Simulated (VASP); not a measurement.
# A VASP study of CdSe (Cadmoselite) (optB86b-vdW): structure first, properties next, part 4 of 7

What structure and properties does optB86b-vdW give CdSe (Cadmoselite), and how near are they to the measured ones? The start is a cell from a database of measured crystal structures.

VASP 6.6.1, plane waves and PAW; the level of theory is named at each step.

So far, gap on the k-mesh (eV): step 2 (full relaxation (optB86b-vdW)) 0.487; step 6 (density of states (optB86b-vdW)) 0.489. The relaxed cell has a = 4.336, c = 7.096 Å (conventional setting).

**7. Vibrations at Γ (optB86b-vdW)**

Level of this step: optB86b-vdW; plane waves and PAW (Cd, Se) (VASP).

Zone-centre modes test whether the atoms sit at a minimum within this cell. IBRION = 6 takes the force constants from differences of forces between displaced cells, so the forces must be tight.

Input file INCAR:

```
SYSTEM = CdSe
PREC = Accurate
ENCUT = 400
EDIFF = 1E-08
NELM = 100
ISMEAR = 0
SIGMA = 0.05
LREAL = .FALSE.
ALGO = Normal
GGA = MK
AGGAC = 0
LUSE_VDW = .TRUE.
PARAM1 = 0.1234
PARAM2 = 1
LASPH = .TRUE.
NBANDS = 24
LORBIT = 11
LWAVE = .FALSE.
LCHARG = .FALSE.
KPAR = 4
IBRION = 6
NFREE = 2
POTIM = 0.015
ISIF = 2
NSW = 1
```

Input file POSCAR:

```
CdSe
1.0
    4.3360081494      0.0000000000      0.0000000000
   -2.1680040747      3.7550932084      0.0000000000
    0.0000000000      0.0000000000      7.0960939201
Cd Se
2 2
Direct
    0.3333333333      0.6666666667      0.0009583298
    0.6666666667      0.3333333333      0.5009583298
    0.3333333333      0.6666666667      0.3758316702
    0.6666666667      0.3333333333      0.8758316702
```

Input file KPOINTS:

```
Automatic mesh
0
Gamma
6 6 3
0 0 0
```

The projector-augmented-wave data sets are Cd and Se (PBE family, release 64).

On the command line:

```sh
mpirun -np 4 vasp_std
```

Log:

```text
[... set-up lines as in an earlier step ...]
 entering main loop
       N       E                     dE             d eps       ncg     rms          rms(c)
[... 12 cycles as in an earlier step ...]
DAV:  13    -0.135146975110E+01   -0.99688E-06   -0.88882E-06   720   0.174E-02    0.716E-03
DAV:  14    -0.135146961586E+01    0.13523E-06   -0.78548E-07   824   0.521E-03    0.312E-03
DAV:  15    -0.135146976171E+01   -0.14585E-06   -0.87980E-08   752   0.168E-03    0.111E-03
DAV:  16    -0.135146981275E+01   -0.51044E-07   -0.45276E-08   648   0.135E-03    0.179E-04
DAV:  17    -0.135146981754E+01   -0.47867E-08   -0.53520E-09   440   0.745E-04
   1 F= -.13514698E+01 E0= -.13514698E+01  d E =-.309871E-12
 Found     4 degrees of freedom:
 Finite differences POTIM= 0.01500 DOF=   4
 bond charge predicted
       N       E                     dE             d eps       ncg     rms          rms(c)
DAV:   1    -0.135008020369E+01    0.13896E-02   -0.22673E+00  2688   0.865E+00    0.129E-01
DAV:   2    -0.135096374420E+01   -0.88354E-03   -0.98775E-03  3528   0.643E-01    0.567E-02
DAV:   3    -0.135095569892E+01    0.80453E-05   -0.86214E-05  3008   0.610E-02    0.388E-02
DAV:   4    -0.135095108246E+01    0.46165E-05   -0.30521E-05  3376   0.309E-02    0.633E-03
DAV:   5    -0.135095147671E+01   -0.39425E-06   -0.10801E-06  2904   0.631E-03    0.277E-03
DAV:   6    -0.135095140493E+01    0.71780E-07   -0.38049E-07  3224   0.340E-03    0.811E-04
DAV:   7    -0.135095142562E+01   -0.20696E-07   -0.45346E-08  3032   0.122E-03    0.196E-04
DAV:   8    -0.135095142744E+01   -0.18158E-08   -0.40022E-09  1992   0.380E-04
   2 F= -.13509514E+01 E0= -.13509514E+01  d E =-.145731E-11
[...]
3 F= -.13509515E+01 E0= -.13509515E+01  d E =-.145740E-11
[...]
4 F= -.13507836E+01 E0= -.13507836E+01  d E =-.345575E-12
[...]
5 F= -.13508286E+01 E0= -.13508286E+01  d E =-.219822E-12
[...]
6 F= -.13508918E+01 E0= -.13508918E+01  d E =-.340399E-12
[...]
7 F= -.13508919E+01 E0= -.13508919E+01  d E =-.340379E-12
[...]
8 F= -.13507346E+01 E0= -.13507346E+01  d E =-.224418E-12
 Finite differences progress:
  Degree of freedom:   4/  4
  Displacement:        1/  2
  Total:               7/  8
 bond charge predicted
       N       E                     dE             d eps       ncg     rms          rms(c)
DAV:   1    -0.134899541126E+01    0.17392E-02   -0.69861E-01   872   0.317E+00    0.282E-01
DAV:   2    -0.135075228239E+01   -0.17569E-02   -0.19824E-02  1016   0.687E-01    0.114E-01
DAV:   3    -0.135070043511E+01    0.51847E-04   -0.18004E-04   864   0.876E-02    0.658E-02
DAV:   4    -0.135069801587E+01    0.24192E-05   -0.71974E-05  1024   0.495E-02    0.150E-02
DAV:   5    -0.135069812364E+01   -0.10777E-06   -0.97168E-06   832   0.175E-02    0.535E-03
DAV:   6    -0.135069815384E+01   -0.30209E-07   -0.56203E-07  1040   0.494E-03    0.245E-03
DAV:   7    -0.135069816197E+01   -0.81282E-08   -0.64524E-08   984   0.237E-03
   9 F= -.13506982E+01 E0= -.13506982E+01  d E =-.354900E-12
 Finite differences progress:
  Degree of freedom:   4/  4
  Displacement:        2/  2
  Total:               8/  8
```

It took 17 min on 4 MPI ranks of AMD EPYC 7R13 (Zen 3), shared host; peak memory 2 GiB; 66 min of CPU time.

From OUTCAR (step 7):

```text
   NELECT =      36.0000    total number of electrons

 E-fermi :   0.9114

 k-point     1 :       0.0000    0.0000    0.0000
  band No.  band energies     occupation
    ...
     14      -0.0790      2.00000
     15      -0.0790      2.00000
     16       0.5862      2.00000
     17       0.6537      2.00000
     18       0.6537      2.00000
     19       1.1373      0.00000
     20       2.7749      0.00000
     21       6.4557      0.00000
     22       6.4557      0.00000
     23       6.7148      0.00000
    ...

Total vdW correction in eV:      7.5932382

  Total       -0.0557633     -0.0557633      0.1094407      0.0000000      0.0000000      0.0000000
  in kB       -0.7732654     -0.7732654      1.5176070      0.0000000      0.0000000      0.0000000
  external PRESSURE =      -0.0096413 kB  Pullay stress =       0.0000000 kB

 POSITION                                       TOTAL-FORCE (eV/Angst)
 -----------------------------------------------------------------------------------
     -0.00000      2.50340      0.00680        -0.000000      0.000000     -0.055191
      2.16800      1.25170      3.55485         0.000000      0.000000     -0.017420
     -0.00000      2.50340      2.65194        -0.000000      0.000000      0.103709
      2.16800      1.25170      6.21498        -0.000000     -0.000000     -0.031098
 -----------------------------------------------------------------------------------
    total drift:                               -0.000000      0.000000     -0.001064

  FREE ENERGIE OF THE ION-ELECTRON SYSTEM (eV)
  ---------------------------------------------------
  free  energy   TOTEN  =        -1.3506981620 eV

  energy  without entropy=       -1.3506981620  energy(sigma->0) =       -1.35069816

Total vdW correction in eV:      7.5932410

 Eigenvectors and eigenvalues of the dynamical matrix
 ----------------------------------------------------

   1 f  =    5.480659 THz    34.435994 2PiTHz  182.815093 cm-1    22.666173 meV
             X         Y         Z           dx          dy          dz
     -0.000000  2.503395  0.006800     0.000000   -0.000000   -0.281690
      2.168004  1.251698  3.554847    -0.000000    0.000000    0.281690
     -0.000000  2.503395  2.666937     0.000000   -0.000000    0.648576
      2.168004  1.251698  6.214984    -0.000000    0.000000   -0.648576

   2 f  =    5.098936 THz    32.037559 2PiTHz  170.082195 cm-1    21.087495 meV
             X         Y         Z           dx          dy          dz
     -0.000000  2.503395  0.006800    -0.000066    0.419901    0.000000
      2.168004  1.251698  3.554847     0.000066   -0.419901    0.000000
     -0.000000  2.503395  2.666937    -0.000089    0.568932   -0.000000
      2.168004  1.251698  6.214984     0.000089   -0.568932   -0.000000

   3 f  =    5.098936 THz    32.037559 2PiTHz  170.082195 cm-1    21.087495 meV
             X         Y         Z           dx          dy          dz
     -0.000000  2.503395  0.006800     0.419901    0.000066   -0.000000
      2.168004  1.251698  3.554847    -0.419901   -0.000066   -0.000000
     -0.000000  2.503395  2.666937     0.568932    0.000089    0.000000
      2.168004  1.251698  6.214984    -0.568932   -0.000089    0.000000

   4 f  =    5.003203 THz    31.436053 2PiTHz  166.888896 cm-1    20.691577 meV
             X         Y         Z           dx          dy          dz
     -0.000000  2.503395  0.006800     0.000041   -0.454460   -0.000000
      2.168004  1.251698  3.554847     0.000041   -0.454460   -0.000000
     -0.000000  2.503395  2.666937    -0.000049    0.541725    0.000000
      2.168004  1.251698  6.214984    -0.000049    0.541725    0.000000

   5 f  =    5.003203 THz    31.436053 2PiTHz  166.888896 cm-1    20.691577 meV
             X         Y         Z           dx          dy          dz
     -0.000000  2.503395  0.006800    -0.454460   -0.000041    0.000000
      2.168004  1.251698  3.554847    -0.454460   -0.000041    0.000000
     -0.000000  2.503395  2.666937     0.541725    0.000049   -0.000000
      2.168004  1.251698  6.214984     0.541725    0.000049   -0.000000

   6 f  =    4.908607 THz    30.841690 2PiTHz  163.733519 cm-1    20.300360 meV
             X         Y         Z           dx          dy          dz
     -0.000000  2.503395  0.006800     0.000000   -0.000000    0.454506
      2.168004  1.251698  3.554847     0.000000   -0.000000    0.454506
     -0.000000  2.503395  2.666937    -0.000000    0.000000   -0.541687
      2.168004  1.251698  6.214984    -0.000000    0.000000   -0.541687

   7 f  =    3.597411 THz    22.603198 2PiTHz  119.996704 cm-1    14.877688 meV
             X         Y         Z           dx          dy          dz
     -0.000000  2.503395  0.006800    -0.000000    0.000000   -0.648576
      2.168004  1.251698  3.554847    -0.000000   -0.000000    0.648576
     -0.000000  2.503395  2.666937    -0.000000    0.000000   -0.281690
      2.168004  1.251698  6.214984     0.000000    0.000000    0.281690

   8 f  =    0.871713 THz     5.477134 2PiTHz   29.077215 cm-1     3.605114 meV
             X         Y         Z           dx          dy          dz
     -0.000000  2.503395  0.006800     0.001199    0.568931    0.000000
      2.168004  1.251698  3.554847    -0.001199   -0.568931    0.000000
     -0.000000  2.503395  2.666937    -0.000885   -0.419900    0.000000
      2.168004  1.251698  6.214984     0.000885    0.419900    0.000000

   9 f  =    0.871713 THz     5.477134 2PiTHz   29.077215 cm-1     3.605114 meV
             X         Y         Z           dx          dy          dz
     -0.000000  2.503395  0.006800     0.568931   -0.001199    0.000000
      2.168004  1.251698  3.554847    -0.568931    0.001199    0.000000
     -0.000000  2.503395  2.666937    -0.419900    0.000885    0.000000
      2.168004  1.251698  6.214984     0.419900   -0.000885    0.000000

  10 f/i=    0.002365 THz     0.014857 2PiTHz    0.078873 cm-1     0.009779 meV
             X         Y         Z           dx          dy          dz
     -0.000000  2.503395  0.006800     0.424255    0.336859    0.000000
      2.168004  1.251698  3.554847     0.424255    0.336859    0.000000
     -0.000000  2.503395  2.666937     0.355912    0.282595    0.000000
      2.168004  1.251698  6.214984     0.355912    0.282595    0.000000

  11 f/i=    0.002365 THz     0.014857 2PiTHz    0.078873 cm-1     0.009779 meV
             X         Y         Z           dx          dy          dz
     -0.000000  2.503395  0.006800    -0.336859    0.424255    0.000000
      2.168004  1.251698  3.554847    -0.336859    0.424255    0.000000
     -0.000000  2.503395  2.666937    -0.282595    0.355912    0.000000
      2.168004  1.251698  6.214984    -0.282595    0.355912    0.000000

  12 f/i=    0.002739 THz     0.017210 2PiTHz    0.091363 cm-1     0.011328 meV
             X         Y         Z           dx          dy          dz
     -0.000000  2.503395  0.006800    -0.000000   -0.000000    0.541687
      2.168004  1.251698  3.554847    -0.000000   -0.000000    0.541687
     -0.000000  2.503395  2.666937    -0.000000   -0.000000    0.454506
      2.168004  1.251698  6.214984    -0.000000   -0.000000    0.454506

 ELASTIC MODULI CONTR FROM IONIC RELAXATION (kBar)
 Direction    XX          YY          ZZ          XY          YZ          ZX
 --------------------------------------------------------------------------------
 XX        -288.2520    121.6905    158.2320      0.0000     -0.0000      0.0000
 YY         121.6905   -288.2520    158.2320     -0.0000      0.0000      0.0000
 ZZ         158.2320    158.2320   -300.6380     -0.0000     -0.0000     -0.0000
 XY           0.0000     -0.0000     -0.0000   -204.9713     -0.0000     -0.0000
 YZ          -0.0000      0.0000     -0.0000     -0.0000    -83.5780      0.0000
 ZX           0.0000      0.0000     -0.0000     -0.0000      0.0000    -83.5780
 --------------------------------------------------------------------------------

[... 10 parts as in an earlier step ...]

[... 7 further parts left out ...]
```

The last energy, forces, stress and levels in OUTCAR belong to the last displaced cell, not to the cell of POSCAR.

This step gave:

```
bands                     : 24
irreducible k-points      : 14
pressure of the cell      : -8.52e-4 GPa
largest force of the cell : 8.99e-4 eV/Å
```

Transverse limit, no LO-TO splitting. The modes at Γ (shares of kinetic energy by element, %):

```csv
mode,frequency (cm⁻¹),symmetry,Cd %,Se %
1,-0.1,acoustic,59,41
2,-0.1,acoustic,59,41
3,-0.1,acoustic,59,41
4,29.1,E2,65,35
5,29.1,E2,65,35
6,120.0,B,84,16
7,163.7,A1,41,59
8,166.9,E1,41,59
9,166.9,E1,41,59
10,170.1,E2,35,65
11,170.1,E2,35,65
12,182.8,B,16,84
```

Displacements in mode 5 (29.1 cm⁻¹), the largest set to 1:
```
Cd1  0.00  1.00  0.00
Cd2  0.00 -1.00  0.00
Se3  0.00 -0.88  0.00
Se4  0.00  0.88  0.00
```

Displacements in mode 7 (163.7 cm⁻¹), the largest set to 1:
```
Cd1  0.00  0.00  0.70
Cd2  0.00  0.00  0.70
Se3  0.00  0.00 -1.00
Se4  0.00  0.00 -1.00
```

The three acoustic modes lie within 0.1 cm⁻¹ of zero, and all others are real. By the characters of their eigenvectors the optical modes sort into (cm⁻¹) Raman active: E2 29, A1 164, E1 167, E2 170; infrared active: A1 164, E1 167; silent: B 120, B 183. B labels carry no number here, since it depends on the setting of the axes.

**8. Independent-particle dielectric function (optB86b-vdW)**

LOPTICS sums transitions from filled to empty bands. The mesh is finer than in the run before. NBANDS is raised for it.

Input file INCAR:

```
SYSTEM = CdSe
PREC = Accurate
ENCUT = 400
EDIFF = 1E-06
NELM = 100
ISMEAR = 0
SIGMA = 0.05
LREAL = .FALSE.
ALGO = Normal
GGA = MK
AGGAC = 0
LUSE_VDW = .TRUE.
PARAM1 = 0.1234
PARAM2 = 1
LASPH = .TRUE.
NBANDS = 50
LORBIT = 11
LWAVE = .FALSE.
LCHARG = .FALSE.
KPAR = 4
LOPTICS = .TRUE.
NEDOS = 1500
CSHIFT = 0.1
```

POSCAR is that of step 7.

Input file KPOINTS:

```
Automatic mesh
0
Gamma
9 9 5
0 0 0
```

On the command line:

```sh
mpirun -np 4 vasp_std
```

Log:

```text
[... set-up lines as in an earlier step ...]
 entering main loop
       N       E                     dE             d eps       ncg     rms          rms(c)
DAV:   1     0.245534308574E+03    0.24553E+03   -0.13297E+04  3624   0.528E+02
DAV:   2     0.980542920975E+01   -0.23573E+03   -0.21792E+03  4078   0.177E+02
DAV:   3    -0.206300431196E+01   -0.11868E+02   -0.11770E+02  4338   0.420E+01
DAV:   4    -0.212094701106E+01   -0.57943E-01   -0.57930E-01  4144   0.294E+00
DAV:   5    -0.212124152402E+01   -0.29451E-03   -0.29451E-03  4212   0.185E-01    0.808E+00
DAV:   6    -0.139393807508E+01    0.72730E+00   -0.42136E-01  4306   0.571E+00    0.654E+00
DAV:   7    -0.135826166786E+01    0.35676E-01   -0.27254E-01  4214   0.169E+00    0.260E+00
DAV:   8    -0.135858814896E+01   -0.32648E-03   -0.24515E-02  4018   0.928E-01    0.362E-01
DAV:   9    -0.135876888763E+01   -0.18074E-03   -0.22675E-03  4102   0.306E-01    0.795E-02
DAV:  10    -0.135882653086E+01   -0.57643E-04   -0.25878E-04  4092   0.107E-01    0.585E-02
DAV:  11    -0.135890026436E+01   -0.73733E-04   -0.10928E-04  3892   0.365E-02    0.246E-02
DAV:  12    -0.135890071772E+01   -0.45336E-06   -0.10775E-06  3998   0.490E-03
   1 F= -.13589007E+01 E0= -.13589007E+01  d E =-.226208E-11
 optical routines
 imaginary and real dielectric function
 recalculating local potential from charge density
 direction            1
 direction            2
 direction            3
```

Wall time 2.4 min (4 MPI ranks); peak memory 1.8 GiB; 9.4 min of CPU time.

Parts of OUTCAR (step 8):

```text
   k-points           NKPTS =     36   k-points in BZ     NKDIM =     36   number of bands    NBANDS=     50

   NELECT =      36.0000    total number of electrons

 E-fermi :   0.8601

 k-point     1 :       0.0000    0.0000    0.0000
  band No.  band energies     occupation
    ...
     14      -0.0788      2.00000
     15      -0.0788      2.00000
     16       0.5872      2.00000
     17       0.6483      2.00000
     18       0.6483      2.00000
     19       1.1372      0.00000
     20       2.7608      0.00000
     21       6.4549      0.00000
     22       6.4549      0.00000
     23       6.7098      0.00000
    ...

  Total       -0.0010795     -0.0010795      0.0097507      0.0000000      0.0000000      0.0000000
  in kB       -0.0149689     -0.0149689      0.1352124      0.0000000      0.0000000      0.0000000
  external PRESSURE =       0.0350915 kB  Pullay stress =       0.0000000 kB

 POSITION                                       TOTAL-FORCE (eV/Angst)
 -----------------------------------------------------------------------------------
     -0.00000      2.50340      0.00680        -0.000000      0.000000     -0.001958
      2.16800      1.25170      3.55485         0.000000     -0.000000     -0.001958
     -0.00000      2.50340      2.66694        -0.000000     -0.000000      0.001958
      2.16800      1.25170      6.21498         0.000000     -0.000000      0.001958
 -----------------------------------------------------------------------------------
    total drift:                               -0.000000      0.000000     -0.001252

  FREE ENERGIE OF THE ION-ELECTRON SYSTEM (eV)
  ---------------------------------------------------
  free  energy   TOTEN  =        -1.3589007177 eV

  energy  without entropy=       -1.3589007177  energy(sigma->0) =       -1.35890072

Total vdW correction in eV:      7.5918971

Total vdW correction in eV:      7.5918971

 plasma frequency squared (from intraband transitions) (eV^2)
  --------------------------------------------------------------------------------------
       0.000       0.000       0.000
       0.000       0.000       0.000
       0.000       0.000       0.000

[... 9 parts as in an earlier step ...]

[... 7 further parts left out ...]
```

With so small a gap the low-energy part of the spectrum hangs on the few k-points near the gap and is not converged. These are independent-particle spectra without excitons or local fields, and fine structure depends on the mesh and on CSHIFT.

Numbers from this step:

- SCF cycles: 12
- bands: 50
- irreducible k-points: 36
- Fermi energy: 0.8601 eV
- pressure: 0.003509 GPa
- gap on the k-mesh: 0.4889 eV
- least direct gap on the k-mesh: 0.4889 eV

The imaginary dielectric function has structure finer than the step of the table below, so its rows give means over 1 eV, whole bins alone (the curve runs from 0 to 25.0 eV). Peaks (eV: height): xx 0.5: 9.98, 1.4: 4.31, 2.9: 6.12, 3.6: 9.26, 4.5: 9.52, 4.9: 7.91, 6.1: 9.2; zz 0.5: 8.97, 3.5: 9.63, 4.0: 13.2, 4.4: 11.1, 4.9: 6.39, 6.2: 9.80, 7.4: 7.64.

Imaginary dielectric function against photon energy; means over each step:

```csv
photon energy (eV),xx,zz
1,2.51,2.71
2,2.24,2.36
3,4.64,4.03
4,7.57,9.85
5,6.27,5.32
6,7.65,7.66
7,6.58,6.20
8,3.55,3.41
9,2.15,2.21
10,1.48,1.46
11,1.25,1.20
12,0.766,0.830
13,0.796,0.792
14,0.798,0.857
15,0.699,0.683
16,0.525,0.499
17,0.524,0.456
18,0.385,0.366
19,0.416,0.409
20,0.393,0.433
21,0.402,0.434
22,0.316,0.310
23,0.294,0.288
24,0.238,0.226
```

Table of real dielectric function by photon energy:

```csv
photon energy (eV),xx,zz
0.0,12.0,11.2
0.5,8.10,11.7
1.0,7.17,7.06
1.5,6.15,7.76
2.0,7.85,8.48
2.5,8.50,8.14
3.0,6.46,7.04
3.5,8.26,9.46
4.0,6.11,5.59
4.5,2.99,-1.36
5.0,1.45,1.52
5.5,4.30,3.73
6.0,2.51,3.37
6.5,0.703,-1.22
7.0,-1.17,-0.440
7.5,-2.88,-3.62
8.0,-2.37,-2.07
8.5,-1.87,-1.91
9.0,-1.60,-1.46
9.5,-1.30,-1.21
10.0,-0.811,-1.23
10.5,-0.669,-0.518
11.0,-0.717,-0.720
11.5,-0.599,-0.584
12.0,-0.372,-0.192
12.5,-0.0524,-0.0719
13.0,-0.0939,-0.118
13.5,0.106,0.149
14.0,-0.0218,-0.0763
14.5,0.112,0.00205
15.0,0.140,0.143
15.5,0.0742,-0.00157
16.0,0.122,0.0786
16.5,0.275,0.230
17.0,0.290,0.287
17.5,0.193,0.256
18.0,0.287,0.376
18.5,0.400,0.453
19.0,0.408,0.463
19.5,0.410,0.477
20.0,0.424,0.439
20.5,0.490,0.481
21.0,0.408,0.407
21.5,0.411,0.379
22.0,0.410,0.381
22.5,0.451,0.439
23.0,0.480,0.483
23.5,0.448,0.444
24.0,0.444,0.467
24.5,0.471,0.495
```

The mean of ε2 over directions passes 5 % of its top at 0.18 eV, against a least direct gap of 0.49 eV on this mesh; what lies under the gap is the tail of the broadening by CSHIFT.

(Part 4 of 7 ends here.)

[Lines on the potential files, build, host, timing and source positions are cut from VASP's logs without a mark.]

[Logs are printed without paths, hosts, clocks, repeated set-up lines and the standing remarks that a program may print on its own settings, such as how far it seeks lower states.]

[Hosts, paths, dates, database ids (printed as entryN), source tags and the programs' standing remarks are cut or masked in the printed files.]

[A measured line is paired with the nearest computed mode of its activity, which favours agreement.]

[In band tables of VASP the shares of atoms and orbitals are scaled to a sum of 1 inside the atoms' spheres.]
